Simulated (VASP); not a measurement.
# LaSb (Fm-3m) in VASP: a series of runs

Runs on LaSb. Level: PBEsol. Tasks: single point.

Everything below comes from runs of VASP 6.6.1. Logs are shortened: lines on timing, memory, paths and dates and some standing lists are left out, and cuts for length are marked.

## Step 1: The cell of the first run

It takes space group Fm-3m (No. 225, cubic). The conventional cell has a = 6.074 Å, b = 6.074 Å, c = 6.074 Å, α = 90.00°, β = 90.00°, γ = 90.00°. Within 4.0 Å of La (site symmetry m-3m) lie 6 Sb at 3.04 Å. Sb (site symmetry m-3m) has 6 La at 3.04 Å within 4.0 Å.

## Step 2: Single point, PBEsol

The input, INCAR:

```
  PREC = Accurate
  ENCUT = 520
  EDIFF = 1E-6
  ISMEAR = -1
  SIGMA = 0.05
  LREAL = False
  LASPH = True
  NELM = 100
  ALGO = Normal
  ISIF = 2
  LWAVE = False
  LCHARG = False
  GGA = PS
  NBANDS = 15
```

The input, KPOINTS:

```
Automatic mesh
0
Gamma
  12 12 12
```

The input, POSCAR:

```
LaSb
1.0
    0.0000000000      3.0369757317      3.0369757317
    3.0369757317      0.0000000000      3.0369757317
    3.0369757317      3.0369757317      0.0000000000
La Sb
1 1
Direct
    0.0000000000      0.0000000000      0.0000000000
    0.5000000000      0.5000000000      0.5000000000
```

Potentials or basis: VASP PAW PBE potentials, release 64 (La, Sb).

On the command line:

```bash
$ cat potpaw_PBE.64/La/POTCAR potpaw_PBE.64/Sb/POTCAR > POTCAR
$ mpirun -np 1 vasp_std > vasp.out
```

OUTCAR:

```text
PREC = Accurate
   ENCUT = 520
   EDIFF = 1E-6
   ISMEAR = -1
   LREAL = False
   LASPH = True
   NELM = 100
   ISIF = 2
   GGA = PS

 ion  position               nearest neighbor table
   1  0.000  0.000  0.000-   2 3.04   2 3.04   2 3.04   2 3.04   2 3.04   2 3.04
   2  0.500  0.500  0.500-   1 3.04   1 3.04   1 3.04   1 3.04   1 3.04   1 3.04

  LATTYP: Found a face centered cubic cell.
 ALAT       =     6.0739514634

  Lattice vectors:

 A1 = (   0.0000000000,   3.0369757317,   3.0369757317)
 A2 = (   3.0369757317,   0.0000000000,   3.0369757317)
 A3 = (   3.0369757317,   3.0369757317,   0.0000000000)

Analysis of symmetry for initial positions (statically):
=====================================================================
 Subroutine PRICEL returns:
 Original cell was already a primitive cell.

 Routine SETGRP: Setting up the symmetry group for a
 face centered cubic supercell.

 Subroutine GETGRP returns: Found 48 space group operations
 (whereof 48 operations were pure point group operations)
 out of a pool of 48 trial point group operations.

The static configuration has the point symmetry O_h .

Analysis of symmetry for dynamics (positions and initial velocities):
=====================================================================
 Subroutine PRICEL returns:
 Original cell was already a primitive cell.

 Routine SETGRP: Setting up the symmetry group for a
 face centered cubic supercell.

 Subroutine GETGRP returns: Found 48 space group operations
 (whereof 48 operations were pure point group operations)
 out of a pool of 48 trial point group operations.

The dynamic configuration has the point symmetry O_h .

 Subroutine INISYM returns: Found 48 space group operations
 (whereof 48 operations are pure point group operations),
 and found     1 'primitive' translations

----------------------------------------------------------------------------------------

                                     Primitive cell

  volume of cell :      56.0214

  direct lattice vectors                    reciprocal lattice vectors
     0.000000000  3.036975732  3.036975732    -0.164637470  0.164637470  0.164637470
     3.036975732  0.000000000  3.036975732     0.164637470 -0.164637470  0.164637470
     3.036975732  3.036975732  0.000000000     0.164637470  0.164637470 -0.164637470

  length of vectors
     4.294932268  4.294932268  4.294932268     0.285160462  0.285160462  0.285160462

  position of ions in fractional coordinates (direct lattice)
     0.000000000  0.000000000  0.000000000
     0.500000000  0.500000000  0.500000000

  ion indices of the primitive-cell ions
   primitive index   ion index
                 1           1
                 2           2

----------------------------------------------------------------------------------------

 KPOINTS: Automatic mesh

Automatic generation of k-mesh.
 Grid dimensions read from file:
 generate k-points for:   12   12   12

 Generating k-lattice:

  Cartesian coordinates                     Fractional coordinates (reciprocal lattice)
    -0.013719789  0.013719789  0.013719789     0.083333333  0.000000000  0.000000000
     0.013719789 -0.013719789  0.013719789     0.000000000  0.083333333  0.000000000
     0.013719789  0.013719789 -0.013719789     0.000000000  0.000000000  0.083333333

  Length of vectors
     0.023763372  0.023763372  0.023763372

  Shift w.r.t. Gamma in fractional coordinates (k-lattice)
     0.000000000  0.000000000  0.000000000

 Subroutine IBZKPT returns following result:
 ===========================================

 Found     72 irreducible k-points:

 Following reciprocal coordinates:
            Coordinates               Weight
  0.000000  0.000000  0.000000      1.000000
  0.083333  0.000000  0.000000      8.000000
  0.166667  0.000000  0.000000      8.000000
  0.250000  0.000000  0.000000      8.000000
  0.333333  0.000000  0.000000      8.000000
  0.416667  0.000000  0.000000      8.000000
[... 16 lines left out ...]
  0.500000  0.166667  0.000000     24.000000
 -0.416667  0.166667  0.000000     24.000000
 [... further k-points ...]
   k-points           NKPTS =     72   k-points in BZ     NKDIM =     72   number of bands    NBANDS=     15
   number of dos      NEDOS =    301   number of ions     NIONS =      2
   total plane-waves  NPLWV =  32768
   dimension x,y,z NGX =    32 NGY =   32 NGZ =   32
   dimension x,y,z NGXF=    64 NGYF=   64 NGZF=   64
   ions per type =               1   1
   NGX,Y,Z   is equivalent  to a cutoff of  12.39, 12.39, 12.39 a.u.
   NGXF,Y,Z  is equivalent  to a cutoff of  24.77, 24.77, 24.77 a.u.
 SYSTEM =  unknown system
   PREC   = accura    normal or accurate (medium, high low for compatibility)
   ISTART =      0    job   : 0-new  1-cont  2-samecut
   ICHARG =      2    charge: 1-file 2-atom 10-const
   ISPIN  =      1    spin polarized calculation?
   LNONCOLLINEAR =      F non collinear calculations
   LSORBIT =      F    spin-orbit coupling
[... 30 lines left out ...]
   AEXX    =    0.0000 exact exchange contribution
   IVDW    =     0    specifies the selected vdW correction
   LEPSILON=     F    determine dielectric tensor
   LRPA    =     F    only Hartree local field effects (RPA)
 non-spin polarized calculation
  energy-cutoff  :      520.00
  volume of cell :       56.02
 maximum number of plane-waves:      1540
   NGX = 15   NGY = 15   NGZ = 15

 number of electron      15.9999999 magnetization

 Free energy of the ion-electron system (eV)
  ---------------------------------------------------
  ext. energy  EPLUGINS =         0.00000000
  ---------------------------------------------------
  free energy    TOTEN  =       -11.96768961 eV

  energy without entropy =      -11.96456409  energy(sigma->0) =      -11.96612685

 E-fermi :   8.6467     XC(G=0): -10.3970

 val. band max:        8.6359288418   @ k =   0.0833   0.0000   0.0000
 cond. band min:       8.7472799543   @ k =   0.0833   0.0833   0.0000
 fundamental gap:      0.1113511125
 Fermi energy:         8.6467461049

 k-point     1 :       0.0000    0.0000    0.0000
  band No.  band energies     occupation
      1     -23.2371      2.00000
      2      -6.9096      2.00000
      3      -6.9096      2.00000
      4      -6.9096      2.00000
      5      -0.8405      2.00000
      6       8.9998      0.00171
      7       8.9998      0.00171
      8       8.9998      0.00171
      9       9.8060      0.00000
     10       9.8060      0.00000
     11       9.8060      0.00000
     12      10.8613      0.00000
     13      10.8613      0.00000
     14      11.1155      0.00000
     15      11.8691      0.00000

 k-point     2 :       0.0833    0.0000    0.0000
  band No.  band energies     occupation
      1     -23.2335      2.00000
      2      -6.9719      2.00000
      3      -6.9107      2.00000
      4      -6.9107      2.00000
      5      -0.7140      2.00000
      6       8.4815      1.92916
      7       8.6359      1.10776
      8       8.6359      1.10775
      9       9.9374      0.00000
     10       9.9379      0.00000
     11       9.9379      0.00000
     12      11.1076      0.00000
     13      11.1076      0.00000
     14      11.2443      0.00000
     15      11.8724      0.00000

 k-point     3 :       0.1667    0.0000    0.0000
  band No.  band energies     occupation
      1     -23.2237      2.00000
      2      -7.1337      2.00000
      3      -6.9136      2.00000
      4      -6.9136      2.00000
      5      -0.3658      2.00000
      6       7.5439      2.00000
      7       8.0003      2.00000
      8       8.0003      2.00000
      9      10.0362      0.00000
     10      10.2188      0.00000
     11      10.2188      0.00000
     12      11.4410      0.00000
     13      11.4410      0.00000
     14      11.4812      0.00000
     15      11.8742      0.00000
[... 343 lines left out ...]
 k-point    23 :       0.5000    0.1667    0.0000
  band No.  band energies     occupation
      1     -23.1780      2.00000
      2      -7.5959      2.00000
      3      -7.0342      2.00000
      4      -6.9769      2.00000
      5       0.8680      2.00000
      6       5.4375      2.00000
      7       6.8585      2.00000
      8       6.9847      2.00000
      9      10.3524      0.00000
     10      11.2933      0.00000
     11      11.4004      0.00000
     12      11.6722      0.00000
     13      11.6755      0.00000
     14      11.8133      0.00000
     15      11.8542      0.00000

 k-point    24 :      -0.4167    0.1667    0.0000
  band No.  band energies     occupation
      1     -23.1772      2.00000
      2      -7.6066      2.00000
      3      -7.0619      2.00000
      4      -6.9533      2.00000
      5       0.9618      2.00000
      6       5.3041      2.00000
      7       6.7885      2.00000
      8       6.9265      2.00000
      9      10.8008      0.00000
     10      11.1799      0.00000
     11      11.2662      0.00000
     12      11.6549      0.00000
     13      11.7101      0.00000
     14      11.8172      0.00000
     15      11.8465      0.00000

 [... further k-points ...]

------------------------ aborting loop because EDIFF is reached ----------------------------------------

  FORCE on cell =-STRESS in cart. coord.  units (eV):
  Direction    XX          YY          ZZ          XY          YZ          ZX
  --------------------------------------------------------------------------------------
  -------------------------------------------------------------------------------------
  Total        5.2082318      5.2082318      5.2082318      0.0000000      0.0000000      0.0000000
  in kB      148.9522004    148.9522004    148.9522004      0.0000000      0.0000000      0.0000000
  external PRESSURE =     148.9522004 kB  Pullay stress =       0.0000000 kB

 VOLUME and BASIS-vectors are now :
 -----------------------------------------------------------------------------
  energy-cutoff  :      520.00
  volume of cell :       56.02
      direct lattice vectors                 reciprocal lattice vectors
     0.000000000  3.036975732  3.036975732    -0.164637470  0.164637470  0.164637470
     3.036975732  0.000000000  3.036975732     0.164637470 -0.164637470  0.164637470
     3.036975732  3.036975732  0.000000000     0.164637470  0.164637470 -0.164637470

 POSITION                                       TOTAL-FORCE (eV/Angst)
 -----------------------------------------------------------------------------------
      0.00000      0.00000      0.00000        -0.000000      0.000000      0.000000
      3.03698      3.03698      3.03698         0.000000     -0.000000     -0.000000
 -----------------------------------------------------------------------------------
    total drift:                                0.000000     -0.000000     -0.000000

  FREE ENERGIE OF THE ION-ELECTRON SYSTEM (eV)
  ---------------------------------------------------
  free  energy   TOTEN  =       -11.9676896073 eV

  energy  without entropy=      -11.9645640915  energy(sigma->0) =      -11.96612685
```

It took 67 s on 1 thread of Intel Xeon Platinum 8259CL at 2.50GHz (Skylake/Cascade Lake), shared host; peak memory 0.23 GiB.

What came out:

| Item | Value |
| --- | --- |
| Free energy | -11.9677 eV |
| Pressure | 14.9 GPa |
| Band gap on the k mesh | zero (bands 8 and 9 overlap by 0.56 eV) |

Caveat: the cell stands under pressure; the PAW data sets were made with another functional, which shifts forces and pressure a little; spin-orbit coupling is left out, which moves the levels of the heavy elements.

## Step 3: Single point, PBEsol

This run uses another cell than the first one, of 29.39 Å³/atom.

The input, INCAR:

```
SYSTEM = LaSb
ALGO     = Normal         ! electronic algorithm
EDIFF    = 1E-6           ! SCF threshold, eV
ENCUT    = 520            ! plane-wave cutoff, eV
GGA      = PS             ! functional
ISIF     = 2              ! what is computed and relaxed
ISMEAR   = -1             ! smearing method
LASPH    = .True.         ! aspherical terms in the spheres
LCHARG   = .True.         ! write CHGCAR
LELF     = .True.         ! ELF
LREAL    = .False.        ! projectors in reciprocal space
LVHAR    = .True.       
LWAVE    = .False.        ! write WAVECAR
NBANDS   = 15             ! bands
NELM     = 80             ! most SCF steps
PREC     = Accurate       ! precision mode
SIGMA    = 0.05           ! smearing width, eV
```

The input, KPOINTS:

```
k-points
0
Gamma
  12 12 12
  0 0 0
```

The input, POSCAR:

```
LaSb
1.0
    0.0000000000      3.0860214199      3.0860214199
    3.0860214199      0.0000000000      3.0860214199
    3.0860214199      3.0860214199      0.0000000000
La Sb
1 1
Direct
    0.0000000000      0.0000000000      0.0000000000
    0.5000000000      0.5000000000      0.5000000000
```

Potentials or basis: VASP PAW PBE potentials, release 64 (La, Sb).

On the command line:

```bash
$ cat potpaw_PBE.64/La/POTCAR potpaw_PBE.64/Sb/POTCAR > POTCAR
$ mpirun -np 1 vasp_std > vasp.out
```

Run time: 66 s. Hardware: 1 thread of Intel Xeon Platinum 8259CL at 2.50GHz (Skylake/Cascade Lake), shared host; peak memory 0.24 GiB.

It converged, with:

| Item | Value |
| --- | --- |
| Free energy | -12.1803 eV |
| Pressure | 9.9 GPa |
| Band gap on the k mesh | zero (bands 8 and 9 overlap by 0.57 eV) |

Levels at points of the mesh, in eV from the Fermi level:
```tsv
k point	band 6	band 7	band 8	band 9	band 10	band 11
(0.00, 0.00, 0.00)	0.33	0.33	0.33	1.19	1.19	1.19
(0.50, 0.00, 0.00)	-3.67	-1.95	-1.95	2.17	2.60	2.60
(0.50, 0.50, 0.00)	-1.35	-0.66	-0.10	-0.10	2.70	2.75
```

Caveat: the cell stands under pressure; the PAW data sets were made with another functional, which shifts forces and pressure a little; spin-orbit coupling is left out, which moves the levels of the heavy elements.

## Step 4: Single point, PBEsol

This run uses another cell than the first one, of 30.40 Å³/atom.

The input, INCAR:

```
  PREC = Accurate
  ENCUT = 520
  EDIFF = 1E-7
  ISMEAR = -1
  SIGMA = 0.05
  LREAL = F
  LASPH = T
  NELM = 60
  ALGO = Normal
  ISIF = 2
  LWAVE = F
  LCHARG = T
  GGA = PS
  LELF = T
  LVHAR = T
  NBANDS = 15
```

The input, KPOINTS:

```
regular mesh
0
Gamma
  12 12 12
```

The input, POSCAR:

```
LaSb
1.0
    0.0000000000      3.1210475408      3.1210475408
    3.1210475408      0.0000000000      3.1210475408
    3.1210475408      3.1210475408      0.0000000000
La Sb
1 1
Direct
    0.0000000000      0.0000000000      0.0000000000
    0.5000000000      0.5000000000      0.5000000000
```

On the command line:

```bash
$ cat potpaw_PBE.64/La/POTCAR potpaw_PBE.64/Sb/POTCAR > POTCAR
$ mpirun -np 1 vasp_std > vasp.out
```

Wall time 1.8 min (1 thread of Intel Xeon Platinum 8259CL at 2.50GHz (Skylake/Cascade Lake), shared host); peak memory 0.26 GiB.

The run converged. Its results:

```yaml
Free_energy: -12.2866 eV
Pressure: 6.9 GPa
Band_gap_on_the_k_mesh: zero (bands 8 and 9 overlap by 0.57 eV)
```

Levels at points of the mesh, in eV from the Fermi level:
| k point | band 5 | band 6 | band 7 | band 8 | band 9 | band 10 | band 11 | band 12 |
| --- | --- | --- | --- | --- | --- | --- | --- | --- |
| (0.00, 0.00, 0.00) | -9.27 | 0.30 | 0.30 | 0.30 | 1.21 | 1.21 | 1.21 | 2.11 |
| (0.50, 0.00, 0.00) | -7.50 | -3.57 | -1.88 | -1.88 | 2.11 | 2.50 | 2.50 | 2.77 |
| (0.50, 0.50, 0.00) | -8.66 | -1.41 | -0.57 | -0.15 | -0.15 | 2.59 | 2.63 | 2.70 |

Caveat: the cell stands under pressure; the PAW data sets were made with another functional, which shifts forces and pressure a little; spin-orbit coupling is left out, which moves the levels of the heavy elements.

## Step 5: Single point, PBEsol

This run uses another cell than the first one, of 31.56 Å³/atom.

The input, INCAR:

```
SYSTEM = LaSb
ALGO = Normal ; EDIFF = 1E-6
ENCUT = 520 ; GGA = PS
ISIF = 2 ; ISMEAR = -1
LASPH = .TRUE. ; LCHARG = .FALSE.
LREAL = .FALSE. ; LWAVE = .FALSE.
NBANDS = 15 ; NELM = 60
PREC = Accurate ; SIGMA = 0.05
```

The input, KPOINTS:

```
k-points
0
G
  12 12 12
  0 0 0
```

The input, POSCAR:

```
LaSb
1.0
    0.0000000000      3.1600252302      3.1600252302
    3.1600252302      0.0000000000      3.1600252302
    3.1600252302      3.1600252302      0.0000000000
La Sb
1 1
Direct
    0.0000000000      0.0000000000      0.0000000000
    0.5000000000      0.5000000000      0.5000000000
```

On the command line:

```bash
$ cat potpaw_PBE.64/La/POTCAR potpaw_PBE.64/Sb/POTCAR > POTCAR
$ mpirun -np 1 vasp_std > vasp.out
```

Run time: 1.7 min. Hardware: 1 thread of Intel Xeon Platinum 8259CL at 2.50GHz (Skylake/Cascade Lake), shared host; peak memory 0.27 GiB.

It converged, with:

| Quantity | Value |
| --- | --- |
| Free energy | -12.3648 eV |
| Pressure | 4.0 GPa |
| Band gap on the k mesh | zero (bands 8 and 9 overlap by 0.51 eV) |

Levels at points of the mesh, in eV from the Fermi level:
| k point | band 5 | band 6 | band 7 | band 8 | band 9 | band 10 | band 11 | band 12 |
| --- | --- | --- | --- | --- | --- | --- | --- | --- |
| (0.00, 0.00, 0.00) | -9.17 | 0.27 | 0.27 | 0.27 | 1.22 | 1.22 | 1.22 | 2.06 |
| (0.50, 0.00, 0.00) | -7.55 | -3.48 | -1.81 | -1.81 | 2.04 | 2.38 | 2.38 | 2.63 |
| (0.50, 0.50, 0.00) | -8.57 | -1.46 | -0.49 | -0.20 | -0.20 | 2.47 | 2.50 | 2.57 |

Caveat: the cell stands under pressure; the PAW data sets were made with another functional, which shifts forces and pressure a little; spin-orbit coupling is left out, which moves the levels of the heavy elements.

## Step 6: Single point, PBEsol

This run uses another cell than the first one, of 32.50 Å³/atom.

The input, INCAR:

```
SYSTEM = LaSb
  PREC = Accurate
  ENCUT = 520
  EDIFF = 1E-6
  ISMEAR = -1
  SIGMA = 0.05
  LREAL = .False.
  LASPH = .True.
  NELM = 60
  ALGO = Normal
  ISIF = 2
  LWAVE = .False.
  LCHARG = .False.
  GGA = PS
  NBANDS = 15
```

The input, KPOINTS:

```
regular mesh
0
Gamma
  12 12 12
  0 0 0
```

The input, POSCAR:

```
LaSb
1.0
    0.0000000000      3.1912568741      3.1912568741
    3.1912568741      0.0000000000      3.1912568741
    3.1912568741      3.1912568741      0.0000000000
La Sb
1 1
Direct
    0.0000000000      0.0000000000      0.0000000000
    0.5000000000      0.5000000000      0.5000000000
```

Potentials or basis: VASP PAW PBE potentials, release 64 (La, Sb).

On the command line:

```bash
$ cat potpaw_PBE.64/La/POTCAR potpaw_PBE.64/Sb/POTCAR > POTCAR
$ mpirun -np 1 vasp_std > vasp.out
```

Run time: 86 s. Hardware: 1 thread of Intel Xeon Platinum 8259CL at 2.50GHz (Skylake/Cascade Lake), shared host; peak memory 0.27 GiB.

It converged, with:

| Property | Result |
| --- | --- |
| Free energy | -12.4000 eV |
| Pressure | 2.0 GPa |
| Band gap on the k mesh | zero (bands 8 and 9 overlap by 0.52 eV) |

Levels at points of the mesh, in eV from the Fermi level:
```
           k point  band 6  band 7  band 8  band 9  band 10  band 11
(0.00, 0.00, 0.00)    0.25    0.25    0.25    1.22     1.22     1.22
(0.50, 0.00, 0.00)   -3.40   -1.75   -1.75    1.97     2.29     2.29
(0.50, 0.50, 0.00)   -1.49   -0.42   -0.23   -0.23     2.37     2.40
```

Caveat: the PAW data sets were made with another functional, which shifts forces and pressure a little; spin-orbit coupling is left out, which moves the levels of the heavy elements.

## Step 7: Summary

```tsv
cell	gap on the mesh (eV)	pressure (GPa)
a = 4.295 Å, angles 60.0°, 2 atoms	none	14.9
a = 4.364 Å, angles 60.0°, 2 atoms	none	9.9
a = 4.414 Å, angles 60.0°, 2 atoms	none	6.9
a = 4.469 Å, angles 60.0°, 2 atoms	none	4.0
a = 4.513 Å, angles 60.0°, 2 atoms	none	2.0
```

Alike in all rows: task single point; level PBEsol; potentials or basis VASP PAW PBE potentials, release 64 (La, Sb); no spin polarisation; k mesh 12 × 12 × 12; cutoff (eV) 520; smearing fermi-dirac 0.05 eV.

Caveats: the PAW data sets were made with another functional, which shifts forces and pressure a little; spin-orbit coupling is left out, which moves the levels of the heavy elements; the cell stands under pressure (at least some runs).

Absolute energies hang on the potentials; compare differences alone.
